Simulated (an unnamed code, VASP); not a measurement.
# BaWO4 in two plane-wave programs, part 2 of 3

Aim: how closely do two programs agree when they are given the same cell, functional and k mesh?  The structure shown is the end of the VASP relaxation below.

VASP 6.6.1 and the unnamed code.

So far: Set-up; VASP: relaxation, PBEsol.

## Step 3: unnamed code: single point, PBEsol

Level of this step: the unnamed code beside VASP: Kohn-Sham DFT, plane waves, PBEsol (unnamed code).

The unnamed code runs on its default PAW (the set named soft_2) files.

The same cell, functional, mesh and smearing now go to the unnamed code, which takes its cutoff from its data sets.

Input file input.yaml:

```yaml
crystal:
  lattice:
    - [-2.833366, 2.833366, 6.369267]
    - [2.833366, -2.833366, 6.369267]
    - [2.833366, 2.833366, -6.369267]
  atoms:
    - { symbol: Ba, position: [0.25, 0.75, 0.5] }
    - { symbol: Ba, position: [0.5, 0.5, 0.0] }
    - { symbol: W, position: [0.75, 0.25, 0.5] }
    - { symbol: W, position: [0.0, 0.0, 0.0] }
    - { symbol: O, position: [0.15250389, 0.04696955, 0.35703477] }
    - { symbol: O, position: [0.68993477, 0.79546912, 0.64296523] }
    - { symbol: O, position: [0.06006523, 0.45453088, 0.85703477] }
    - { symbol: O, position: [0.54546912, 0.40250389, 0.60553434] }
    - { symbol: O, position: [0.20453088, 0.84749611, 0.89446566] }
    - { symbol: O, position: [0.95303045, 0.31006523, 0.10553434] }
    - { symbol: O, position: [0.79696955, 0.93993477, 0.39446566] }
    - { symbol: O, position: [0.59749611, 0.20303045, 0.14296523] }
hamiltonian:
  xc: pbesol
  pseudopotentials: { kind: paw }
kpoints:
  mp_grid: { grid: [8, 8, 8] }
scf:
  occupations: { method: gaussian, width: 0.02 }
  n_extra_bands: 7
output:
  forces: true
  stress: true
  eigenvalues: true
```

Started as:

```console
$ dft run input.yaml --threads 4 --pin off --max-ram 9216MiB --backend cpu --events-out ev --progress --plain --runs-dir out
```

Numbers of over 12 decimals in the logs are rounded to 6 here.

What it wrote:

```text
scf.n_extra_bands = 7 over 48 filled bands (N_el = 96.0): the run solves 55 bands
Engine: dft, aarch64-unknown-linux-gnu
Pseudopotentials: kind: paw
Pseudopotential: Ba, paw, valence charge 10, recommended cutoff 420 eV (normal), Ba.paw
Pseudopotential: W, paw, valence charge 14, recommended cutoff 420 eV (normal), W.paw
Pseudopotential: O, paw, valence charge 6, recommended cutoff 420 eV (normal), O.paw
Functional definition: PBEsol
  exchange = pbesol_x
  correlation = pbesol_c
Crystal: 12 atoms, lattice volume = 204.529 Å³
Basis set: ecut = 420 eV, 4045 PW (Γ), exchange–correlation on 108×108×108 points (8 copies of the dense FFT grid, shifted against one another)
Bands: 55, of which v1, the nominal top of the filled ones, is band 48 counted from 1 (47 counted from 0)
Symmetry: 8 space group operations
Space group: I41/a (ITA 88), of the structure as read, at distance tolerance 5.9e-5 Å
k-points: 78 of 512
Non-local potential: Ba, projectors of the file, l = 0: 3, l = 1: 2, l = 2: 2, l = 3: 2
Non-local potential: W, projectors of the file, l = 0: 3, l = 1: 2, l = 2: 2, l = 3: 1
Non-local potential: O, projectors of the file, l = 0: 2, l = 1: 2, l = 2: 1
PAW form: soft (Blöchl's): semilocal exchange-correlation on the pseudo side does not see the compensation charge
PAW frozen core: Ba, regenerated for the run's functional, and the local potential with it (the file was generated under x = pbe(κ = 0.804, μ = 0.219515), c = pbe(β = 0.066725))
PAW frozen core: W, regenerated for the run's functional, and the local potential with it (the file was generated under x = pbe(κ = 0.804, μ = 0.219515), c = pbe(β = 0.066725))
PAW frozen core: O, regenerated for the run's functional, and the local potential with it (the file was generated under x = pbe(κ = 0.804, μ = 0.219515), c = pbe(β = 0.066725))
PAW one-centre angular grid: Ba, 194 points (default); XC on 64 Gauss nodes
PAW one-centre angular grid: W, 590 points (default); XC on 64 Gauss nodes
PAW one-centre angular grid: O, 110 points (default); XC on 64 Gauss nodes
Initial density: superposition of atomic densities (neutral atoms: chi_scale 0, normalization atom), corrected by the library's trained network
Initial wavefunctions: pseudopotential atomic-orbital guess
Functional: x = pbesol(κ = 0.804, μ = 0.123457), c = pbesol(β = 0.046)
SCF iter   1: F=—  HF=-36737.017897 eV  |F-HF|=—  |Δ(HF+E_count)|=         —  Δρ=1.40e-2  dr2=3.58e-1  ethr=1.77e-3  ⟨swp⟩=7.6  Hψ=18951  notcnv=0
preconditioner: auto → Resta (q_TF=auto, 2.405 Å⁻¹)  ε∞=4.9  [insulator: Δε(μ)=4.466 eV  Ē_g=11.420 eV  σ=0.020 eV  W_gap=1.00  n_scr=36 (ndim 8)  ℏωp=22.6 eV  f_vac=0.060  D(μ)=0.00/eV (n_scr^D=0)  ε∞_Penn≈4.9]
SCF iter   2: F=—  HF=-36736.951436 eV  |F-HF|=—  |Δ(HF+E_count)|=   6.65e-2  Δρ=5.12e-3  dr2=6.11e-2  ethr=3.73e-4  ⟨swp⟩=3.0  Hψ=8300  notcnv=0  defer=230
SCF iter   3: F=—  HF=-36736.940346 eV  |F-HF|=—  |Δ(HF+E_count)|=   1.11e-2  Δρ=1.03e-3  dr2=2.86e-3  ethr=6.36e-5  ⟨swp⟩=2.0  Hψ=6691  notcnv=0  defer=230
SCF iter   4: F=—  HF=-36736.940389 eV  |F-HF|=—  |Δ(HF+E_count)|=   4.38e-5  Δρ=2.70e-4  dr2=1.42e-4  ethr=2.98e-6  ⟨swp⟩=2.0  Hψ=7974  notcnv=0  defer=230
SCF iter   5: F=—  HF=-36736.940492 eV  |F-HF|=—  |Δ(HF+E_count)|=   1.03e-4  Δρ=6.84e-5  dr2=1.38e-5  ethr=1.48e-7  ⟨swp⟩=2.1  Hψ=7163  notcnv=0  defer=230
SCF iter   6: F=—  HF=-36736.940488 eV  |F-HF|=—  |Δ(HF+E_count)|=   4.11e-6  Δρ=1.76e-5  dr2=7.93e-7  ethr=1.44e-8  ⟨swp⟩=2.4  Hψ=7859  notcnv=0  defer=230
SCF iter   7: F=-36736.940490 eV  HF=-36736.940490 eV  |F-HF|=8.75e-8  |Δ(HF+E_count)|=   2.12e-6  Δρ=3.69e-6  dr2=4.16e-8  ethr=1.04e-10  ⟨swp⟩=11.7  Hψ=23656  notcnv=0
SCF 1 converged in 7 iterations: F = -36736.940490 eV  dr2 = 4.16e-8
  greatest PAW one-centre occupation: 1.000 electrons in one spin orbital (limit 2), on the W atom at site 3 (counted from 0), in its partial waves of l = 0
SCF converged after 7 iterations
Free energy (F): -36736.940490 eV
Harris-Foulkes:  -36736.940490 eV  (|F-HF|=8.75e-8)
Internal energy: -36736.940490 eV  (E = F + TS)
E sigma→0 (E₀):  -36736.940490 eV
Fermi energy:    8.001839 eV
--- Per-component energies (eV) ---
  E_band       = -750.686643
  E_kinetic    = 2619.318392
  E_local      = -6710.229841  (includes V_loc(G=0)·N_el)
  E_nonlocal   = 506.634497
  E_hartree    = 2465.341973
  E_xc         = -1440.840302
  E_vxc        = -1487.429583  (∫ρ·V_xc dr)
  E_paw        = -28368.753793  (= ΣΔE_a)
  E_vpaw       = -609.682990  (= ΣTr[D̂ρ^β])
  E_aug_tail   = 0.019364  (compensation charges beyond the density's cutoff)
  E_ewald      = -5809.459535
  E_core_change = 1.028754  (= ΣΔE_core)
  E_smearing   = -0.000000  (= −TS)
  E_closure    = 0.000000  (closes the sum)
  Σ components = -36736.940490   (vs F -36736.940490, Δ=0.00e0)
--- Forces (eV/Å), atoms counted from 1 ---
  atom   1  Ba     0.00000000    -0.00000000     0.00000000
  atom   2  Ba    -0.00000000    -0.00000000    -0.00000000
  atom   3  W      0.00000000    -0.00000000    -0.00000000
  atom   4  W     -0.00000000    -0.00000000     0.00000000
  atom   5  O     -0.15479002    -0.26741650     0.22078903
  atom   6  O      0.15479002     0.26741650     0.22078903
  atom   7  O     -0.15479002    -0.26741650    -0.22078903
  atom   8  O     -0.26741650     0.15479002     0.22078903
  atom   9  O      0.26741650    -0.15479002    -0.22078903
  atom  10  O     -0.26741650     0.15479002    -0.22078903
  atom  11  O      0.26741650    -0.15479002     0.22078903
  atom  12  O      0.15479002     0.26741650    -0.22078903
  max |Σ_I F_I| component: 5.55e-17 eV/Å
--- Stress (GPa, compression-positive) ---
       -3.399088       0.000000      -0.000000
       -0.000000      -3.399088      -0.000000
       -0.000000      -0.000000      -3.344191
  P = ⅓ Tr σ = -3.3808 GPa (-33.808 kbar)
--- Band table (eV; the first three rows and the last of 78) ---
  k-point 0: bands = [... 44 lower, 5.2070, 5.4374, 5.6847, 5.6847, 10.3458, 10.5674, 10.7416, 10.9066, ... 3 higher]
  k-point 1: bands = [... 44 lower, 5.2336, 5.4194, 5.5856, 5.6617, 10.4104, 10.5949, 10.7521, 10.9451, ... 3 higher]
  k-point 2: bands = [... 44 lower, 5.3253, 5.3274, 5.3810, 5.5904, 10.4880, 10.6596, 10.6904, 10.9887, ... 3 higher]
  k-point 77: bands = [... 44 lower, 5.4221, 5.4221, 5.5844, 5.5844, 10.3190, 10.3190, 10.6118, 10.6118, ... 3 higher]
```

Elapsed: 12 s, on 4 threads of Arm Neoverse V2, shared host; peak memory 1 GiB.

The run ends at a pressure of -3.38 GPa, with forces up to 0.38 eV/Å.

## Step 4: Side by side

Known differences besides the PAW data sets themselves: the data sets hold 96 valence electrons in the unnamed code (default PAW (the set named soft_2) files) and 80 in VASP; the cutoff is 420 eV in the unnamed code and 520 eV in VASP; the unnamed code makes its cores anew for this functional, VASP keeps those of its PBE data sets; VASP leaves aspherical gradient terms in its spheres out (LASPH is not set), the unnamed code keeps them. Total energies have different zeros and are not compared.

Both answers:

```tsv
quantity	unnamed code	VASP	difference
pressure (GPa)	-3.38	-1.22	-2.16
gap on the k mesh (eV)	4.634	4.567	+0.067
```

At this near-relaxed geometry the largest component of a force difference is 270 meV/Å. The unnamed code's pressure holds a Pulay correction of 0.50 GPa; VASP's holds none.

## Step 5: Looking for the cause

The difference is large enough to ask for its cause, so further runs change the set-up of one program at a time, as the table lists.

```tsv
run	r.m.s. force difference (meV/Å)
as above	179
cores kept as stored, as VASP does, whose cores stay as stored	176
The unnamed code's larger PAW set (cutoff 900 eV)	181
norm-conserving potentials (cutoff 1143 eV)	226
```

Wall times of the further runs, in the table's order: the unnamed code 12 s, the unnamed code 76 s and the unnamed code 75 s, on 4 threads of Arm Neoverse V2, shared host.

## Step 6: unnamed code: band structure, PBEsol

The same path points are solved in both programs, so levels can be compared one by one.

The cell comes out of the VASP series on this material, whose earlier steps may have relaxed, scaled or displaced it; both programs get it as it stands.

Input file input.yaml:

```yaml
crystal:
  lattice:
    - [-2.833366, 2.833366, 6.369267]
    - [2.833366, -2.833366, 6.369267]
    - [2.833366, 2.833366, -6.369267]
  atoms:
    - { symbol: Ba, position: [0.25, 0.75, 0.5] }
    - { symbol: Ba, position: [0.5, 0.5, 0.0] }
    - { symbol: W, position: [0.75, 0.25, 0.5] }
    - { symbol: W, position: [0.0, 0.0, 0.0] }
    - { symbol: O, position: [0.152503892, 0.046969547, 0.3570347743] }
    - { symbol: O, position: [0.6899347727, 0.7954691176, 0.6429652257] }
    - { symbol: O, position: [0.0600652273, 0.4545308824, 0.8570347743] }
    - { symbol: O, position: [0.5454691176, 0.402503892, 0.6055343449] }
    - { symbol: O, position: [0.2045308824, 0.847496108, 0.8944656551] }
    - { symbol: O, position: [0.953030453, 0.3100652273, 0.1055343449] }
    - { symbol: O, position: [0.796969547, 0.9399347727, 0.3944656551] }
    - { symbol: O, position: [0.597496108, 0.203030453, 0.1429652257] }
hamiltonian:
  xc: pbesol
  pseudopotentials: { kind: paw }
kpoints:
  mp_grid: { grid: [10, 10, 10] }
  band_path:
    path:
      - [0.0, 0.0, 0.0]
      - [0.19565, -0.19565, 0.0]
      - [0.3913, -0.3913, 0.0]
      - [0.5, -0.5, 0.01291]
      - [0.5, -0.5, 0.05162]
      - [0.5, -0.5, 0.09034]
      - [0.44769, -0.44769, 0.15126]
      - [0.36922, -0.36922, 0.22972]
      - [0.29947, -0.29947, 0.29947]
      - [0.18229, -0.18229, 0.18229]
      - [0.0651, -0.0651, 0.0651]
      - [0.06522, 0.06522, -0.06522]
      - [0.26087, 0.26087, -0.26087]
      - [0.45652, 0.45652, -0.45652]
      - [0.55231, 0.44769, -0.44769]
      - [0.6395, 0.3605, -0.3605]
      - [0.69181, 0.28645, -0.28645]
      - [0.61334, 0.16927, -0.16927]
      - [0.53487, 0.05208, -0.05208]
      - [0.54348, -0.04348, -0.04348]
      - [0.6413, -0.1413, -0.1413]
      - [0.73913, -0.23913, -0.23913]
      - [0.79597, -0.1438, -0.32609]
      - [0.85508, -0.00726, -0.42391]
      - [0.88362, 0.11638, -0.5]
      - [0.72668, 0.27332, -0.5]
      - [0.56975, 0.43025, -0.5]
      - [0.54348, -0.45652, -0.04348]
      - [0.6413, -0.3587, -0.1413]
      - [0.75, -0.25, -0.25]
    npoints: 1
scf:
  occupations: { method: gaussian, width: 0.02 }
  n_extra_bands: 12
output:
  forces: true
  stress: true
  eigenvalues: true
```

What it wrote:

```text
[...]
Crystal: 12 atoms, lattice volume = 204.529 Å³
Basis set: ecut = 420 eV, 4045 PW (Γ), exchange–correlation on 108×108×108 points (8 copies of the dense FFT grid, shifted against one another)
Bands: 60, of which v1, the nominal top of the filled ones, is band 48 counted from 1 (47 counted from 0)
Symmetry: 8 space group operations
[...]
k-points: 144 of 1000
[...]
k-point 0: bands = [... 44 lower, 5.2070, 5.4374, 5.6847, 5.6847, 10.3458, 10.5674, 10.7416, 10.9066, ... 8 higher]
  k-point 1: bands = [... 44 lower, 5.2247, 5.4260, 5.6200, 5.6703, 10.3905, 10.5841, 10.7564, 10.9331, ... 8 higher]
  k-point 2: bands = [... 44 lower, 5.2648, 5.3844, 5.4543, 5.6239, 10.4658, 10.6453, 10.7072, 10.9782, ... 8 higher]
  k-point 143: bands = [... 44 lower, 5.4221, 5.4221, 5.5844, 5.5844, 10.3189, 10.3189, 10.6118, 10.6118, ... 8 higher]
[key lines of the parts left out:]
SCF converged after 7 iterations
Free energy (F): -36736.940704 eV
Fermi energy:    8.001836 eV
P = ⅓ Tr σ = -3.3806 GPa (-33.806 kbar)
```

It took 29 s on 4 threads; peak memory 1.5 GiB; 1.9 min of CPU time.

(Part 2 of 3 ends here.)

[Lines on the potential files, build, host, timing and source positions are cut from VASP's logs without a mark.]

[Logs are printed without paths, hosts, clocks, repeated set-up lines and the standing remarks that a program may print on its own settings, such as how far it seeks lower states.]

[Hosts, paths, dates, database ids (printed as entryN), source tags and the programs' standing remarks are cut or masked in the printed files.]
